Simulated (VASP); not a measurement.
# PNO (Cc) in VASP: single point with LDA

Aim: the single point of PNO with LDA.

Program: VASP 6.6.1. These are calculated values, not measurements. Logs are shortened: lines on timing, memory, paths and dates and some standing lists are left out, and cuts for length are marked.

## 1. Starting point

Symmetry: Cc, No. 9, monoclinic system. The conventional cell has a = 6.556 Å, b = 6.572 Å, c = 4.620 Å, α = 90.00°, β = 130.96°, γ = 90.00°. Around P (site symmetry 1) lie 2 N at 1.55 Å and 2 O at 1.60 Å. Around N (site symmetry 1) lie 2 P at 1.55 Å. O (site symmetry 1) has 2 P at 1.60 Å as nearest neighbours.

The cell comes from a database or a generator and needn't be the stable form of this composition.

## 2. Single point, LDA

INCAR

```
PREC = Accurate
ENCUT = 520
EDIFF = 1E-6
ISMEAR = 0
SIGMA = 0.01
LREAL = F
LASPH = T
NELM = 60
ALGO = Normal
ISIF = 2
LWAVE = F
LCHARG = F
GGA = CA
NBANDS = 25
LUSENCCL = F
```

KPOINTS

```
regular mesh
0
Gamma
  2 2 4
```

POSCAR

```
PNO
1.0
    3.2780022540     -3.2861133804      0.0000000000
    3.2780022540      3.2861133804      0.0000000000
   -3.0285518603      0.0000000000      3.4888659548
P N O
2 2 2
Direct
    0.7304096000      0.0103139200      0.0001670900
    0.0103139200      0.7304096000      0.5001670900
    0.7428647300      0.3825446200      0.2496326900
    0.3825446200      0.7428647300      0.7496326900
    0.8830896100      0.0007775200      0.7502002200
    0.0007775200      0.8830896100      0.2502002200
```

Potentials or basis: VASP PAW LDA potentials, release 64 (P, N, O).

Launch:

```bash
$ cat potpaw_LDA.64/P/POTCAR potpaw_LDA.64/N/POTCAR potpaw_LDA.64/O/POTCAR > POTCAR
$ mpirun -np 1 vasp_std > vasp.out
```

OUTCAR:

```text
PREC = Accurate
   ENCUT = 520
   EDIFF = 1E-6
   ISMEAR = 0
   LREAL = F
   LASPH = T
   NELM = 60
   ISIF = 2
   GGA = CA

 ion  position               nearest neighbor table
   1  0.730  0.010  0.000-   3 1.55   4 1.55   5 1.60   6 1.60   2 2.87   2 2.87   2 2.95   2 2.95

   2  0.010  0.730  0.500-   4 1.55   3 1.55   6 1.60   5 1.60   1 2.87   1 2.87   1 2.95   1 2.95

   3  0.743  0.383  0.250-   1 1.55   2 1.55
   4  0.383  0.743  0.750-   2 1.55   1 1.55
   5  0.883  0.001  0.750-   1 1.60   2 1.60
   6  0.001  0.883  0.250-   2 1.60   1 1.60

  LATTYP: Found a base centered monoclinic cell.
 ALAT       =     6.5560045080
 B/A-ratio  =     1.0024744115
 C/A-ratio  =     0.7046960497
 COS(beta)  =    -0.6555320567

  Lattice vectors:

 A1 = (   3.2780022540,  -3.2861133804,   0.0000000000)
 A2 = (   3.2780022540,   3.2861133804,   0.0000000000)
 A3 = (  -3.0285518603,   0.0000000000,   3.4888659548)

Analysis of symmetry for initial positions (statically):
=====================================================================
 Subroutine PRICEL returns:
 Original cell was already a primitive cell.

 Routine SETGRP: Setting up the symmetry group for a
 base centered monoclinic supercell.

 Subroutine GETGRP returns: Found  2 space group operations
 (whereof  1 operations were pure point group operations)
 out of a pool of  4 trial point group operations.

The static configuration has the point symmetry C_1 .
 The point group associated with its full space group is C_1h.

Analysis of symmetry for dynamics (positions and initial velocities):
=====================================================================
 Subroutine PRICEL returns:
 Original cell was already a primitive cell.

 Routine SETGRP: Setting up the symmetry group for a
 base centered monoclinic supercell.

 Subroutine GETGRP returns: Found  2 space group operations
 (whereof  1 operations were pure point group operations)
 out of a pool of  4 trial point group operations.

The dynamic configuration has the point symmetry C_1 .
 The point group associated with its full space group is C_1h.

 Subroutine INISYM returns: Found  2 space group operations
 (whereof  1 operations are pure point group operations),
 and found     1 'primitive' translations

----------------------------------------------------------------------------------------

                                     Primitive cell

  volume of cell :      75.1633

  direct lattice vectors                    reciprocal lattice vectors
     3.278002254 -3.286113380  0.000000000     0.152531927 -0.152155432  0.132407165
     3.278002254  3.286113380  0.000000000     0.152531927  0.152155432  0.132407165
    -3.028551860  0.000000000  3.488865955    -0.000000000  0.000000000  0.286626088

  length of vectors
     4.641534221  4.641534221  4.619990478     0.252881240  0.252881240  0.286626088

  position of ions in fractional coordinates (direct lattice)
     0.730409600  0.010313920  0.000167090
     0.010313920  0.730409600  0.500167090
     0.742864730  0.382544620  0.249632690
     0.382544620  0.742864730  0.749632690
     0.883089610  0.000777520  0.750200220
     0.000777520  0.883089610  0.250200220

  ion indices of the primitive-cell ions
   primitive index   ion index
                 1           1
                 2           2
                 3           3
                 4           4
                 5           5
                 6           6

----------------------------------------------------------------------------------------

 KPOINTS: regular mesh

Automatic generation of k-mesh.
 Grid dimensions read from file:
 generate k-points for:    2    2    4

 Generating k-lattice:

  Cartesian coordinates                     Fractional coordinates (reciprocal lattice)
     0.076265963 -0.076077716  0.066203583     0.500000000  0.000000000  0.000000000
     0.076265963  0.076077716  0.066203583     0.000000000  0.500000000  0.000000000
    -0.000000000  0.000000000  0.071656522     0.000000000  0.000000000  0.250000000

  Length of vectors
     0.126440620  0.126440620  0.071656522

  Shift w.r.t. Gamma in fractional coordinates (k-lattice)
     0.000000000  0.000000000  0.000000000

 Subroutine IBZKPT returns following result:
 ===========================================

 Found      9 irreducible k-points:

 Following reciprocal coordinates:
            Coordinates               Weight
  0.000000  0.000000  0.000000      1.000000
  0.500000  0.000000  0.000000      2.000000
  0.500000  0.500000  0.000000      1.000000
  0.000000  0.000000  0.250000      2.000000
  0.500000  0.000000  0.250000      4.000000
  0.500000  0.500000  0.250000      2.000000
  0.000000  0.000000  0.500000      1.000000
  0.500000  0.000000  0.500000      2.000000
  0.500000  0.500000  0.500000      1.000000
   k-points           NKPTS =      9   k-points in BZ     NKDIM =      9   number of bands    NBANDS=     25
   number of dos      NEDOS =    301   number of ions     NIONS =      6
   total plane-waves  NPLWV =  46656
   dimension x,y,z NGX =    36 NGY =   36 NGZ =   36
   dimension x,y,z NGXF=    72 NGYF=   72 NGZF=   72
   ions per type =               2   2   2
   NGX,Y,Z   is equivalent  to a cutoff of  12.89, 12.89, 12.95 a.u.
   NGXF,Y,Z  is equivalent  to a cutoff of  25.79, 25.79, 25.91 a.u.
 SYSTEM =  unknown system
   PREC   = accura    normal or accurate (medium, high low for compatibility)
   ISTART =      0    job   : 0-new  1-cont  2-samecut
   ICHARG =      2    charge: 1-file 2-atom 10-const
   ISPIN  =      1    spin polarized calculation?
   LNONCOLLINEAR =      F non collinear calculations
   LSORBIT =      F    spin-orbit coupling
   LASPH  =      T    aspherical Exc in radial PAW
   ENCUT  =  520.0 eV  38.22 Ry    6.18 a.u.   8.63  8.63  8.59*2*pi/ulx,y,z
   NELM   =     60;   NELMIN=  2; NELMDL= -5     # of ELM steps
   EDIFF  = 0.1E-05   stopping-criterion for ELM
   LREAL  =      F    real-space projection
   EDIFFG = 0.1E-04   stopping-criterion for IOM
   NSW    =      0    number of steps for IOM
   IBRION =     -1    ionic relax: 0-MD 1-quasi-New 2-CG
   NFREE  =      0    steps in history (QN), initial steepest desc. (CG)
   ISIF   =      2    stress and relaxation
   ISYM   =      2    0-nonsym 1-usesym 2-fastsym
   POTIM  = 0.5000    time-step for ionic-motion
   TEBEG  =    0.0;   TEEND  =   0.0 temperature during run
   PSTRESS=    0.0 pullay stress
   NELECT =      32.0000    total number of electrons
   NUPDOWN=      -1.0000    fix difference up-down
   EMIN   =  10.00;   EMAX   =-10.00  energy-range for DOS
   EFERMI =   0.00;   METHOD = LEGACY
   ISMEAR =     0;   SIGMA  =   0.01  broadening in eV -4-tet -1-fermi 0-gaus
   EFERMI_NEDOS =   21; number of points for ismear=-14 and -15
   IALGO  =     38    algorithm
   IMIX   =      4    mixing-type and parameters
     AMIX     =   0.40;   BMIX     =  1.00
     AMIX_MAG =   1.60;   BMIX_MAG =  1.00
  volume/ion in A,a.u.               =      12.53        84.54
  Fermi-wavevector in a.u.,A,eV,Ry     =   1.231562  2.327314 20.636554  1.516744
  Thomas-Fermi vector in A             =   2.366366
   LORBIT       =      0    0 simple, 1 ext, 2 COOP (PROOUT), +10 PAW based schemes
   GGA     = CA    functional components
   LHFCALC =     F    Hartree Fock is set to
   AEXX    =    0.0000 exact exchange contribution
   IVDW    =     0    specifies the selected vdW correction
   LEPSILON=     F    determine dielectric tensor
   LRPA    =     F    only Hartree local field effects (RPA)
 non-spin polarized calculation
 Gauss-broadening in eV      SIGMA  =   0.01
  energy-cutoff  :      520.00
  volume of cell :       75.16
 maximum number of plane-waves:      2044
 NGX is ok and might be reduce to    36
   NGX = 17   NGY = 17   NGZ = 17

 number of electron      32.0000002 magnetization

 Free energy of the ion-electron system (eV)
  ---------------------------------------------------
  ext. energy  EPLUGINS =         0.00000000
  ---------------------------------------------------
  free energy    TOTEN  =       -49.24975435 eV

  energy without entropy =      -49.24975435  energy(sigma->0) =      -49.24975435

 E-fermi :   2.4189     XC(G=0):  -9.8672

 val. band max:        2.3675753297   @ k =   0.5000   0.5000   0.0000
 cond. band min:       7.3457742629   @ k =   0.0000   0.0000   0.0000
 fundamental gap:      4.9781989331
 Fermi energy:         2.4189185038

 k-point     1 :       0.0000    0.0000    0.0000
  band No.  band energies     occupation
      1     -19.9095      2.00000
      2     -17.3353      2.00000
      3     -13.8478      2.00000
      4     -12.1719      2.00000
      5     -11.5645      2.00000
      6      -6.6226      2.00000
[... 17 lines left out ...]
     24      14.1668      0.00000
     25      14.5214      0.00000

 k-point     2 :       0.5000    0.0000    0.0000
  band No.  band energies     occupation
      1     -19.7224      2.00000
      2     -17.3734      2.00000
      3     -14.5096      2.00000
      4     -13.2243      2.00000
      5      -9.5603      2.00000
      6      -6.4481      2.00000
[... 17 lines left out ...]
     24      13.5293      0.00000
     25      13.6914      0.00000

 k-point     3 :       0.5000    0.5000    0.0000
  band No.  band energies     occupation
      1     -19.5567      2.00000
      2     -17.4147      2.00000
      3     -15.4208      2.00000
      4     -12.4376      2.00000
      5      -8.5901      2.00000
      6      -7.9073      2.00000
[... 17 lines left out ...]
     24      12.8534      0.00000
     25      13.3071      0.00000

 k-point     4 :       0.0000    0.0000    0.2500
  band No.  band energies     occupation
      1     -19.6087      2.00000
      2     -17.8188      2.00000
      3     -13.8483      2.00000
      4     -13.1284      2.00000
      5      -9.9694      2.00000
      6      -6.7255      2.00000
[... 17 lines left out ...]
     24      13.3494      0.00000
     25      13.9460      0.00000

 k-point     5 :       0.5000    0.0000    0.2500
  band No.  band energies     occupation
      1     -19.4901      2.00000
      2     -17.8913      2.00000
      3     -14.4130      2.00000
      4     -12.8190      2.00000
      5      -9.5161      2.00000
      6      -7.0077      2.00000
[... 17 lines left out ...]
     24      12.6980      0.00000
     25      13.9416      0.00000

 k-point     6 :       0.5000    0.5000    0.2500
  band No.  band energies     occupation
      1     -19.3593      2.00000
      2     -17.9722      2.00000
      3     -14.7610      2.00000
      4     -12.7598      2.00000
      5      -8.4407      2.00000
      6      -8.1179      2.00000
[... 17 lines left out ...]
     24      13.1095      0.00000
     25      13.6195      0.00000

 k-point     7 :       0.0000    0.0000    0.5000
  band No.  band energies     occupation
      1     -18.7995      2.00000
      2     -18.7995      2.00000
      3     -13.6955      2.00000
      4     -13.6955      2.00000
      5      -7.9848      2.00000
      6      -7.9848      2.00000
[... 17 lines left out ...]
     24      13.2205      0.00000
     25      14.0038      0.00000

 k-point     8 :       0.5000    0.0000    0.5000
  band No.  band energies     occupation
      1     -18.9420      2.00000
      2     -18.6766      2.00000
      3     -14.3694      2.00000
      4     -12.2875      2.00000
      5      -9.7815      2.00000
      6      -7.1764      2.00000
[... 17 lines left out ...]
     24      13.1543      0.00000
     25      13.9743      0.00000

 k-point     9 :       0.5000    0.5000    0.5000
  band No.  band energies     occupation
      1     -18.7924      2.00000
      2     -18.7924      2.00000
      3     -13.6432      2.00000
      4     -13.6432      2.00000
      5      -8.3460      2.00000
      6      -8.3460      2.00000
[... 17 lines left out ...]
     24      12.6402      0.00000
     25      13.9626      0.00000

------------------------ aborting loop because EDIFF is reached ----------------------------------------

  FORCE on cell =-STRESS in cart. coord.  units (eV):
  Direction    XX          YY          ZZ          XY          YZ          ZX
  --------------------------------------------------------------------------------------
  -------------------------------------------------------------------------------------
  Total       -0.5742427     -0.6884815     -0.4854006      0.0000000      0.0000000      0.2431608
  in kB      -12.2405241    -14.6756317    -10.3467702      0.0000000      0.0000000      5.1832011
  external PRESSURE =     -12.4209753 kB  Pullay stress =       0.0000000 kB

 VOLUME and BASIS-vectors are now :
 -----------------------------------------------------------------------------
  energy-cutoff  :      520.00
  volume of cell :       75.16
      direct lattice vectors                 reciprocal lattice vectors
     3.278002254 -3.286113380  0.000000000     0.152531927 -0.152155432  0.132407165
     3.278002254  3.286113380  0.000000000     0.152531927  0.152155432  0.132407165
    -3.028551860  0.000000000  3.488865955    -0.000000000  0.000000000  0.286626088

 POSITION                                       TOTAL-FORCE (eV/Angst)
 -----------------------------------------------------------------------------------
      2.42759     -2.36632      0.00058         0.002220     -0.031217     -0.000323
      0.91331      2.36632      1.74502         0.002220      0.031217     -0.000323
      2.93307     -1.18405      0.87093         0.048891     -0.058973     -0.001739
      1.41879      1.18405      2.61537         0.048891      0.058973     -0.001739
      0.62530     -2.89938      2.61735        -0.051112     -0.051886      0.002062
      2.13957      2.89938      0.87292        -0.051112      0.051886      0.002062
 -----------------------------------------------------------------------------------
    total drift:                               -0.000914     -0.000000      0.000179

  FREE ENERGIE OF THE ION-ELECTRON SYSTEM (eV)
  ---------------------------------------------------
  free  energy   TOTEN  =       -49.2497543536 eV

  energy  without entropy=      -49.2497543536  energy(sigma->0) =      -49.24975435
```

It took 27 s on 1 × NVIDIA H100 80GB with 1 thread of AMD EPYC 7R13 (Zen 3), shared host; peak memory 1.3 GiB.

Results:

- Free energy: -49.2498 eV
- Pressure: -1.2 GPa
- Largest force: 0.077 eV/Å
- Band gap on the k mesh: 4.98 eV, indirect (least direct gap 5.52 eV)

Forces in eV/Å, atoms in the order of the input:
```
P    0.002 -0.031  0.000
P    0.002  0.031  0.000
N    0.049 -0.059 -0.002
N    0.049  0.059 -0.002
O   -0.051 -0.052  0.002
O   -0.051  0.052  0.002
```

Stress tensor (GPa, compression positive):
```
-1.22  0.00  0.52
 0.00 -1.47  0.00
 0.52  0.00 -1.03
```

Caveat: the k mesh is coarse (spacing up to 0.79 Å⁻¹), so the values aren't converged. A k mesh can miss the band edges.
